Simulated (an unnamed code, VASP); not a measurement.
# MnAs: VASP beside the unnamed code, part 3 of 3

One calculation is typed for both programs; each brings its own data sets and cutoff. How far apart do they land? The cell is taken from a series of VASP runs on this material, whose earlier steps may have relaxed, scaled or displaced it; both programs get it as it stands.

VASP 6.6.1 and the unnamed code.

So far. Step 4 (Side by side): The walks stopped with 0.00 GPa left in the unnamed code and 0.03 GPa in VASP; each walk ends within a tolerance, so the volume difference is uncertain by about these residues over the bulk modulus, most in soft cells.

### Step 5. VASP: relaxation of cell and atoms, LDA, DFT+U

Level of this step: LDA, DFT+U (Mn d 3.9 eV), spin-polarised from a ferromagnetic start; plane waves and PAW (As, Mn_pv) (VASP).

The relaxed volume is the usual yardstick between codes: its relative difference is about their pressure difference at one cell divided by the bulk modulus. The cell compared in this pair holds 70.03 Å³, against 73.71 Å³ for the pair before.

Contents of INCAR:

```
SYSTEM = MnAs
PREC = Accurate
ENCUT = 450
EDIFF = 1E-06
NELM = 100
ISMEAR = 1
SIGMA = 0.15
LREAL = .FALSE.
ALGO = Normal
GGA = CA
NBANDS = 26
ISPIN = 2
MAGMOM = 0 0 4 4
LDAU = .TRUE.
LDAUTYPE = 2
LDAUL = -1 2
LDAUU = 0 3.9
LDAUJ = 0 0
LDAUPRINT = 1
LASPH = .TRUE.
LMAXMIX = 4
LORBIT = 11
LWAVE = .FALSE.
LCHARG = .FALSE.
KPAR = 4
IBRION = 2
NSW = 50
ISIF = 3
EDIFFG = -0.01
```

Contents of POSCAR:

```
MnAs
1.0
    3.7359807232      0.0000000000      0.0000000000
   -1.8679903616      3.2354542143      0.0000000000
    0.0000000000      0.0000000000      5.7932801963
As Mn
2 2
Direct
    0.6666666667      0.3333333333      0.7500000000
    0.3333333333      0.6666666667      0.2500000000
    0.0000000000      0.0000000000      0.5000000000
    0.0000000000      0.0000000000      0.0000000000
```

Contents of KPOINTS:

```
Automatic mesh
0
Gamma
12 12 6
0 0 0
```

PAW data sets: As and Mn_pv (LDA family, release 64).

Run with:

```console
$ mpirun -np 4 vasp_std
```

Numbers of over 12 decimals in the logs are rounded to 6 here.

The program printed:

```text
[banner, memory and clock lines left out]
running    4 mpi-ranks, on    1 nodes
[...]
LDA part: xc-table for (Slater(with rela. corr.)+CA(PZ))
 , standard interpolation
 POSCAR, INCAR and KPOINTS ok, starting setup
[...]
entering main loop
       N       E                     dE             d eps       ncg     rms          rms(c)
DAV:   1     0.316422700461E+03    0.31642E+03   -0.18698E+04  8728   0.134E+03
DAV:   2    -0.735812305380E+01   -0.32378E+03   -0.31116E+03  8026   0.384E+02
DAV:   3    -0.263591601881E+02   -0.19001E+02   -0.18467E+02  9326   0.992E+01
DAV:   4    -0.268076268675E+02   -0.44847E+00   -0.44656E+00  8780   0.141E+01
[...]
DAV:  14    -0.262206126924E+02   -0.10142E-04   -0.84366E-06  9186   0.291E-02    0.236E-02
DAV:  15    -0.262206160823E+02   -0.33899E-05   -0.30071E-06  7402   0.153E-02    0.589E-03
DAV:  16    -0.262206162772E+02   -0.19488E-06   -0.14852E-06  5454   0.877E-03
   1 F= -.26220616E+02 E0= -.26220956E+02  d E =-.262206E+02  mag=     7.9313
[...]
reached required accuracy - stopping structural energy minimisation
```

Hardware: 4 MPI ranks of Intel Xeon Platinum 8375C at 2.90GHz (Ice Lake), shared host.

From OUTCAR (step 5):

```text
  Total        0.0323018      0.0323018      0.0270203      0.0000000     -0.0000000      0.0000000
  in kB        0.7390476      0.7390476      0.6182110      0.0000000     -0.0000000      0.0000000
  external PRESSURE =       0.6987688 kB  Pullay stress =       0.0000000 kB

 POSITION                                       TOTAL-FORCE (eV/Angst)
 -----------------------------------------------------------------------------------
      1.86799      1.07848      4.34496         0.000000      0.000000      0.000000
     -0.00000      2.15697      1.44832        -0.000000      0.000000      0.000000
      0.00000      0.00000      2.89664         0.000000      0.000000      0.000000
      0.00000      0.00000      0.00000         0.000000      0.000000      0.000000
 -----------------------------------------------------------------------------------
    total drift:                                0.000000     -0.000000      0.000000

  FREE ENERGIE OF THE ION-ELECTRON SYSTEM (eV)
  ---------------------------------------------------
  free  energy   TOTEN  =       -26.2206162772 eV

  energy  without entropy=      -26.2216358132  energy(sigma->0) =      -26.22095612

 magnetization (x)
# of ion       s       p       d       tot
------------------------------------------
    1        0.019  -0.200   0.010  -0.172
    2        0.019  -0.200   0.010  -0.172
    3        0.036   0.027   4.004   4.067
    4        0.036   0.027   4.004   4.067
--------------------------------------------------
tot          0.110  -0.347   8.027   7.791

[... 2 parts as in an earlier step ...]

[... 2 further parts left out ...]
[key lines of the parts left out:]
E-fermi :   6.6288
```

### Step 6. The unnamed code: relaxation of cell and atoms, LDA, DFT+U

The same cell, functional (in two slightly different forms), mesh and smearing now go to the unnamed code, which takes its cutoff from its data sets.

The cell is taken from a series of VASP runs on this material, whose earlier steps may have relaxed, scaled or displaced it; both programs get it as it stands.

Contents of input.yaml:

```yaml
crystal:
  lattice:
    - [3.7359807232, 0.0, 0.0]
    - [-1.8679903616, 3.2354542143, 0.0]
    - [0.0, 0.0, 5.7932801963]
  atoms:
    - { symbol: As, position: [0.6666666667, 0.3333333333, 0.75] }
    - { symbol: As, position: [0.3333333333, 0.6666666667, 0.25] }
    - { symbol: Mn, position: [0.0, 0.0, 0.5], spin: 4.0 }
    - { symbol: Mn, position: [0.0, 0.0, 0.0], spin: 4.0 }
hamiltonian:
  xc: lda
  pseudopotentials: { kind: paw }
  hubbard: { sites: [{ species: Mn, l: d, u_eff: 3.9 }] }
magnetization:
  spin_polarized: true
kpoints:
  mp_grid: { grid: [12, 12, 6] }
scf:
  occupations: { method: methfessel_paxton, width: 0.15 }
relax:
  f_tol: 0.01
  max_steps: 60
  cell: { stress_tol: 0.05 }
output:
  forces: true
  stress: true
  write_density: true
  write_potential: true
  elf: true
  volumetric_format: npy
```

Run with:

```console
$ dft run input.yaml --threads 4 --pin off --max-ram 9216MiB --backend cpu --events-out ev --progress --plain --runs-dir out
```

The program printed:

```text
[...]
Crystal: 4 atoms, lattice volume = 70.027 Å³
Basis set: ecut = 420 eV, 1375 PW (Γ)
Bands: 41, of which v1, the nominal top of the filled ones, is band 30 counted from 1 (29 counted from 0)
Symmetry: 24 space group operations
[...]
k-points: 76 of 864
[...]
Starting moments: Σ|m| = 8 μB on 2 of 4 sites
[...]
--- Relaxed structure (3 steps of the walk, 3 accepted, 1 SCFs on fresh bases) ---
[...]
cell:  # Å, volume = 71.4724 Å³
    - [3.761631, 0.0, 0.0]
    - [-1.880816, 3.257668, 0.0]
    - [0.0, 0.0, 5.832512]
  atoms:
    - { symbol: As, position: [0.666667, 0.333333, 0.750000] }
    - { symbol: As, position: [0.333333, 0.666667, 0.25] }
    - { symbol: Mn, position: [0, 0, 0.5] }
    - { symbol: Mn, position: [0, 0, 0] }
[key lines of the parts left out:]
SCF converged after 6 iterations
Magnetization: 8.0300 μB (34.0150 up, 25.9850 down)
Free energy (F): -17226.166828 eV
Fermi energy:    12.328142 eV
P = ⅓ Tr σ = 0.0064 GPa (0.064 kbar)
```

Run time: 42 s. Hardware: 4 threads of Arm Neoverse V1, shared host; peak memory 0.77 GiB.

### Step 7. Differences

What differs besides the data sets and the points named for the pairs above, as far as they apply: the two LDA forms differ slightly; VASP's log shows a relativistic correction to its local exchange, the unnamed code's none. Total energies have different zeros and are not compared.

Both answers:

```tsv
quantity	unnamed code	VASP	difference
volume (Å³)	71.47	70.03	+2.06 %
edge a after relaxation, in the typed setting (Å)	3.762	3.736	+0.69 %
edge c after relaxation, in the typed setting (Å)	5.832	5.793	+0.68 %
total moment (μB)	8.03	7.93	+0.10
moment on Mn3 (μB)	4.06	4.07	-0.01
moment on Mn4 (μB)	4.06	4.07	-0.01
moment on As1 (μB)	-0.20	-0.17	-0.03
moment on As2 (μB)	-0.20	-0.17	-0.03
```

The walks stopped with 0.01 GPa left in the unnamed code and 0.07 GPa in VASP; each walk ends within a tolerance, so the volume difference is uncertain by about these residues over the bulk modulus, most in soft cells.

### Step 8. Results

- difference in volume (relaxation of cell and atoms, PBEsol, DFT+U): 1.1 %
- difference in total moment (relaxation of cell and atoms, LDA, DFT+U): 0.099 μB
- difference in volume (relaxation of cell and atoms, LDA, DFT+U): +2.1 %

What this shows: The difference in volume is 1.1 % (relaxation of cell and atoms, PBEsol, DFT+U). Among the rows given in per cent, the largest difference of the relaxation of cell and atoms, LDA, DFT+U pair is in volume, +2.1 %. How closely two codes agree says nothing of how well the functional describes the real material.

[Lines on the potential files, build, host, timing and source positions are cut from VASP's logs without a mark.]

[Logs are printed without paths, hosts, clocks, repeated set-up lines and the standing remarks that a program may print on its own settings, such as how far it seeks lower states.]

[Hosts, paths, dates, database ids (printed as entryN), source tags and the programs' standing remarks are cut or masked in the printed files.]
